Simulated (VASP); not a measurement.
# Ta2O5 (Pmmm) in VASP: notebook

Runs on Ta2O5. Level: PBEsol. Tasks: single point, relaxation of cell and atoms, relaxation of shape and atoms at fixed volume.

Program: VASP 6.6.1. These are calculated values, not measurements. Logs are shortened: lines on timing, memory, paths and dates and some standing lists are left out, and cuts for length are marked.

## 1. The cell of the first run

Symmetry: Pmmm, No. 47, orthorhombic system. The conventional cell has a = 3.606 Å, b = 3.773 Å, c = 6.094 Å, α = 90.00°, β = 90.00°, γ = 90.00°. Ta (site symmetry mmm) has 6 O at 1.89 to 2.10 Å within 2.5 Å. Ta (site symmetry mmm) has 6 O at 1.80 to 1.97 Å within 2.4 Å. O (site symmetry mm2) has 3 Ta at 1.97 to 2.10 Å and 9 O at 2.16 to 2.82 Å within 2.9 Å. Within 2.5 Å of O (site symmetry mmm) lie 2 Ta at 1.89 Å. O (site symmetry mmm) has 2 Ta at 1.80 Å within 2.4 Å. Within 2.5 Å of O (site symmetry mmm) lie 2 Ta at 1.89 Å.

## 2. Single point, PBEsol (11.84 Å³/atom)

INCAR

```
PREC = Accurate
ENCUT = 700
EDIFF = 1E-6
ISMEAR = 0
SIGMA = 0.02
LREAL = False
LASPH = True
NELM = 120
ALGO = Normal
ISIF = 2
LWAVE = False
LCHARG = False
GGA = PS
NBANDS = 37
GGA_COMPAT = False
```

KPOINTS

```
regular mesh
0
Gamma
  10 10 6
```

POSCAR

```
Ta2O5
1.0
    3.6063339819      0.0000000000      0.0000000000
    0.0000000000      3.7726653201      0.0000000000
    0.0000000000      0.0000000000      6.0940216060
Ta O
2 5
Direct
    0.5000000000      0.0000000000      0.5000000000
    0.0000000000      0.0000000000      0.0000000000
    0.0000000000      0.0000000000      0.3227122220
    0.0000000000      0.0000000000      0.6772877780
    0.5000000000      0.5000000000      0.5000000000
    0.5000000000      0.0000000000      0.0000000000
    0.0000000000      0.5000000000      0.0000000000
```

Potentials or basis: VASP PAW PBE potentials, release 64 (Ta_sv_GW, O).

On the command line:

```console
$ cat potpaw_PBE.64/Ta_sv_GW/POTCAR potpaw_PBE.64/O/POTCAR > POTCAR
$ mpirun -np 1 vasp_std > vasp.out
```

OUTCAR:

```text
PREC = Accurate
   ENCUT = 700
   EDIFF = 1E-6
   ISMEAR = 0
   LREAL = False
   LASPH = True
   NELM = 120
   ISIF = 2
   GGA = PS

 ion  position               nearest neighbor table
   1  0.500  0.000  0.500-   5 1.89   5 1.89   3 2.10   4 2.10   3 2.10   4 2.10
   2  0.000  0.000  0.000-   6 1.80   6 1.80   7 1.89   7 1.89   3 1.97   4 1.97
   3  0.000  0.000  0.323-   2 1.97   1 2.10   1 2.10
   4  0.000  0.000  0.677-   2 1.97   1 2.10   1 2.10
   5  0.500  0.500  0.500-   1 1.89   1 1.89
   6  0.500  0.000  0.000-   2 1.80   2 1.80
   7  0.000  0.500  0.000-   2 1.89   2 1.89

  LATTYP: Found a simple orthorhombic cell.
 ALAT       =     3.6063339819
 B/A-ratio  =     1.0461220006
 C/A-ratio  =     1.6898106600

  Lattice vectors:

 A1 = (   3.6063339819,   0.0000000000,   0.0000000000)
 A2 = (   0.0000000000,   3.7726653201,   0.0000000000)
 A3 = (   0.0000000000,   0.0000000000,   6.0940216060)

Analysis of symmetry for initial positions (statically):
=====================================================================
 Subroutine PRICEL returns:
 Original cell was already a primitive cell.

 Routine SETGRP: Setting up the symmetry group for a
 simple orthorhombic supercell.

 Subroutine GETGRP returns: Found  8 space group operations
 (whereof  8 operations were pure point group operations)
 out of a pool of  8 trial point group operations.

The static configuration has the point symmetry D_2h.

Analysis of symmetry for dynamics (positions and initial velocities):
=====================================================================
 Subroutine PRICEL returns:
 Original cell was already a primitive cell.

 Routine SETGRP: Setting up the symmetry group for a
 simple orthorhombic supercell.

 Subroutine GETGRP returns: Found  8 space group operations
 (whereof  8 operations were pure point group operations)
 out of a pool of  8 trial point group operations.

The dynamic configuration has the point symmetry D_2h.

 Subroutine INISYM returns: Found  8 space group operations
 (whereof  8 operations are pure point group operations),
 and found     1 'primitive' translations

----------------------------------------------------------------------------------------

                                     Primitive cell

  volume of cell :      82.9122

  direct lattice vectors                    reciprocal lattice vectors
     3.606333982  0.000000000  0.000000000     0.277289903  0.000000000  0.000000000
     0.000000000  3.772665320  0.000000000     0.000000000  0.265064594  0.000000000
     0.000000000  0.000000000  6.094021606     0.000000000  0.000000000  0.164095250

  length of vectors
     3.606333982  3.772665320  6.094021606     0.277289903  0.265064594  0.164095250

  position of ions in fractional coordinates (direct lattice)
     0.500000000  0.000000000  0.500000000
     0.000000000  0.000000000  0.000000000
     0.000000000  0.000000000  0.322712222
     0.000000000  0.000000000  0.677287778
     0.500000000  0.500000000  0.500000000
     0.500000000  0.000000000  0.000000000
     0.000000000  0.500000000  0.000000000

  ion indices of the primitive-cell ions
   primitive index   ion index
                 1           1
                 2           2
                 3           3
                 4           4
                 5           5
                 6           6
                 7           7

----------------------------------------------------------------------------------------

 KPOINTS: regular mesh

Automatic generation of k-mesh.
 Grid dimensions read from file:
 generate k-points for:   10   10    6

 Generating k-lattice:

  Cartesian coordinates                     Fractional coordinates (reciprocal lattice)
     0.027728990  0.000000000  0.000000000     0.100000000  0.000000000  0.000000000
     0.000000000  0.026506459  0.000000000     0.000000000  0.100000000  0.000000000
     0.000000000  0.000000000  0.027349208     0.000000000  0.000000000  0.166666667

  Length of vectors
     0.027728990  0.026506459  0.027349208

  Shift w.r.t. Gamma in fractional coordinates (k-lattice)
     0.000000000  0.000000000  0.000000000

 Subroutine IBZKPT returns following result:
 ===========================================

 Found    144 irreducible k-points:

 Following reciprocal coordinates:
            Coordinates               Weight
  0.000000  0.000000  0.000000      1.000000
  0.100000  0.000000  0.000000      2.000000
  0.200000  0.000000  0.000000      2.000000
  0.300000  0.000000  0.000000      2.000000
  0.400000  0.000000  0.000000      2.000000
  0.500000  0.000000  0.000000      1.000000
[... 16 lines left out ...]
  0.400000  0.300000  0.000000      4.000000
  0.500000  0.300000  0.000000      2.000000
 [... further k-points ...]
   k-points           NKPTS =    144   k-points in BZ     NKDIM =    144   number of bands    NBANDS=     37
   number of dos      NEDOS =    301   number of ions     NIONS =      7
   total plane-waves  NPLWV =  62208
   dimension x,y,z NGX =    32 NGY =   36 NGZ =   54
   dimension x,y,z NGXF=    64 NGYF=   72 NGZF=  108
   ions per type =               2   5
   NGX,Y,Z   is equivalent  to a cutoff of  14.75, 15.86, 14.73 a.u.
   NGXF,Y,Z  is equivalent  to a cutoff of  29.50, 31.73, 29.46 a.u.
 SYSTEM =  unknown system
   PREC   = accura    normal or accurate (medium, high low for compatibility)
   ISTART =      0    job   : 0-new  1-cont  2-samecut
   ICHARG =      2    charge: 1-file 2-atom 10-const
   ISPIN  =      1    spin polarized calculation?
   LNONCOLLINEAR =      F non collinear calculations
   LSORBIT =      F    spin-orbit coupling
   LASPH  =      T    aspherical Exc in radial PAW
   ENCUT  =  700.0 eV  51.45 Ry    7.17 a.u.   7.78  8.14 13.15*2*pi/ulx,y,z
   NELM   =    120;   NELMIN=  2; NELMDL= -5     # of ELM steps
   EDIFF  = 0.1E-05   stopping-criterion for ELM
   LREAL  =      F    real-space projection
   EDIFFG = 0.1E-04   stopping-criterion for IOM
   NSW    =      0    number of steps for IOM
   IBRION =     -1    ionic relax: 0-MD 1-quasi-New 2-CG
   NFREE  =      0    steps in history (QN), initial steepest desc. (CG)
   ISIF   =      2    stress and relaxation
   ISYM   =      2    0-nonsym 1-usesym 2-fastsym
   POTIM  = 0.5000    time-step for ionic-motion
   TEBEG  =    0.0;   TEEND  =   0.0 temperature during run
   PSTRESS=    0.0 pullay stress
   NELECT =      56.0000    total number of electrons
   NUPDOWN=      -1.0000    fix difference up-down
   EMIN   =  10.00;   EMAX   =-10.00  energy-range for DOS
   EFERMI =   0.00;   METHOD = LEGACY
   ISMEAR =     0;   SIGMA  =   0.02  broadening in eV -4-tet -1-fermi 0-gaus
   EFERMI_NEDOS =   21; number of points for ismear=-14 and -15
   IALGO  =     38    algorithm
   IMIX   =      4    mixing-type and parameters
     AMIX     =   0.40;   BMIX     =  1.00
     AMIX_MAG =   1.60;   BMIX_MAG =  1.00
  volume/ion in A,a.u.               =      11.84        79.93
  Fermi-wavevector in a.u.,A,eV,Ry     =   1.436365  2.714336 28.070778  2.063144
  Thomas-Fermi vector in A             =   2.555561
   LORBIT       =      0    0 simple, 1 ext, 2 COOP (PROOUT), +10 PAW based schemes
   GGA     = PS    functional components
   LHFCALC =     F    Hartree Fock is set to
   AEXX    =    0.0000 exact exchange contribution
   IVDW    =     0    specifies the selected vdW correction
   LEPSILON=     F    determine dielectric tensor
   LRPA    =     F    only Hartree local field effects (RPA)
 non-spin polarized calculation
 Gauss-broadening in eV      SIGMA  =   0.02
  energy-cutoff  :      700.00
  volume of cell :       82.91
 maximum number of plane-waves:      3508
 NGX is ok and might be reduce to    32
   NGX = 15   NGY = 17   NGZ = 27

 number of electron      55.9999976 magnetization

 Free energy of the ion-electron system (eV)
  ---------------------------------------------------
  ext. energy  EPLUGINS =         0.00000000
  ---------------------------------------------------
  free energy    TOTEN  =       -73.48413824 eV

  energy without entropy =      -73.48413824  energy(sigma->0) =      -73.48413824

 E-fermi :   5.3287     XC(G=0): -11.3488

 val. band max:        5.1917677883   @ k =   0.5000   0.5000   0.0000
 cond. band min:       5.6106035234   @ k =   0.5000   0.0000   0.0000
 fundamental gap:      0.4188357351
 Fermi energy:         5.3287183601

 k-point     1 :       0.0000    0.0000    0.0000
  band No.  band energies     occupation
      1     -64.5148      2.00000
      2     -61.8944      2.00000
      3     -31.0977      2.00000
      4     -30.9073      2.00000
      5     -30.7175      2.00000
      6     -28.9160      2.00000
[... 29 lines left out ...]
     36      11.9651      0.00000
     37      12.7187      0.00000

 k-point     2 :       0.1000    0.0000    0.0000
  band No.  band energies     occupation
      1     -64.5146      2.00000
      2     -61.8940      2.00000
      3     -31.0949      2.00000
      4     -30.9066      2.00000
      5     -30.7338      2.00000
      6     -28.9491      2.00000
[... 29 lines left out ...]
     36      12.0086      0.00000
     37      12.2867      0.00000

 k-point     3 :       0.2000    0.0000    0.0000
  band No.  band energies     occupation
      1     -64.5139      2.00000
      2     -61.8932      2.00000
      3     -31.0874      2.00000
      4     -30.9048      2.00000
      5     -30.7762      2.00000
      6     -29.0340      2.00000
[... 29 lines left out ...]
     36      11.4299      0.00000
     37      12.1926      0.00000

 k-point     4 :       0.3000    0.0000    0.0000
  band No.  band energies     occupation
      1     -64.5130      2.00000
      2     -61.8922      2.00000
      3     -31.0781      2.00000
      4     -30.9026      2.00000
      5     -30.8279      2.00000
      6     -29.1359      2.00000
[... 29 lines left out ...]
     36      11.7069      0.00000
     37      12.6796      0.00000
[... 683 lines left out ...]
      1     -64.5121      2.00000
      2     -61.8912      2.00000
      3     -31.0736      2.00000
      4     -31.0097      2.00000
      5     -30.8231      2.00000
      6     -29.1305      2.00000
[... 29 lines left out ...]
     36      12.8675      0.00000
     37      14.1614      0.00000

 k-point    23 :       0.4000    0.3000    0.0000
  band No.  band energies     occupation
      1     -64.5115      2.00000
      2     -61.8903      2.00000
      3     -31.0661      2.00000
      4     -31.0077      2.00000
      5     -30.8642      2.00000
      6     -29.2104      2.00000
[... 29 lines left out ...]
     36      13.6372      0.00000
     37      14.3258      0.00000

 k-point    24 :       0.5000    0.3000    0.0000
  band No.  band energies     occupation
      1     -64.5112      2.00000
      2     -61.8900      2.00000
      3     -31.0632      2.00000
      4     -31.0069      2.00000
      5     -30.8798      2.00000
      6     -29.2404      2.00000
[... 29 lines left out ...]
     36      14.0881      0.00000
     37      14.4204      0.00000

 [... further k-points ...]
[... 5 lines left out ...]
  --------------------------------------------------------------------------------------
  -------------------------------------------------------------------------------------
  Total       12.9582970     12.9164172     12.5982940      0.0000000      0.0000000      0.0000000
  in kB      250.4034434    249.5941687    243.4468208      0.0000000      0.0000000      0.0000000
  external PRESSURE =     247.8148110 kB  Pullay stress =       0.0000000 kB

 VOLUME and BASIS-vectors are now :
 -----------------------------------------------------------------------------
  energy-cutoff  :      700.00
  volume of cell :       82.91
      direct lattice vectors                 reciprocal lattice vectors
     3.606333982  0.000000000  0.000000000     0.277289903  0.000000000  0.000000000
     0.000000000  3.772665320  0.000000000     0.000000000  0.265064594  0.000000000
     0.000000000  0.000000000  6.094021606     0.000000000  0.000000000  0.164095250

 POSITION                                       TOTAL-FORCE (eV/Angst)
 -----------------------------------------------------------------------------------
      1.80317      0.00000      3.04701        -0.000000      0.000000      0.000000
      0.00000      0.00000      0.00000        -0.000000      0.000000      0.000000
      0.00000      0.00000      1.96662        -0.000000     -0.000000      0.044208
      0.00000      0.00000      4.12741         0.000000      0.000000     -0.044208
      1.80317      1.88633      3.04701        -0.000000      0.000000      0.000000
      1.80317      0.00000      0.00000        -0.000000      0.000000      0.000000
      0.00000      1.88633      0.00000        -0.000000      0.000000      0.000000
 -----------------------------------------------------------------------------------
    total drift:                                0.000000      0.000000      0.000000

  FREE ENERGIE OF THE ION-ELECTRON SYSTEM (eV)
  ---------------------------------------------------
  free  energy   TOTEN  =       -73.4841382427 eV

  energy  without entropy=      -73.4841382427  energy(sigma->0) =      -73.48413824
```

Run time: 5.2 min. Hardware: 1 thread of Intel Xeon 6975P-C (Granite Rapids), shared host; peak memory 0.65 GiB.

What came out:

- Free energy: -73.4841 eV
- Pressure: 24.8 GPa
- Largest force: 0.044 eV/Å
- Band gap on the k mesh: 0.42 eV (least direct gap 0.57 eV)

Forces on the atoms (eV/Å):
```
Ta   0.000  0.000  0.000
Ta   0.000  0.000  0.000
O    0.000  0.000  0.044
O    0.000  0.000 -0.044
O    0.000  0.000  0.000
O    0.000  0.000  0.000
O    0.000  0.000  0.000
```

Stress tensor (GPa, compression positive):
```
25.04  0.00  0.00
 0.00 24.96  0.00
 0.00  0.00 24.34
```

Caveat: the cell stands under pressure; the PAW data sets were made with another functional, which shifts forces and pressure a little; spin-orbit coupling is left out, which moves the levels of the heavy elements. A k mesh can miss the band edges.

[end of part 1 of 2]
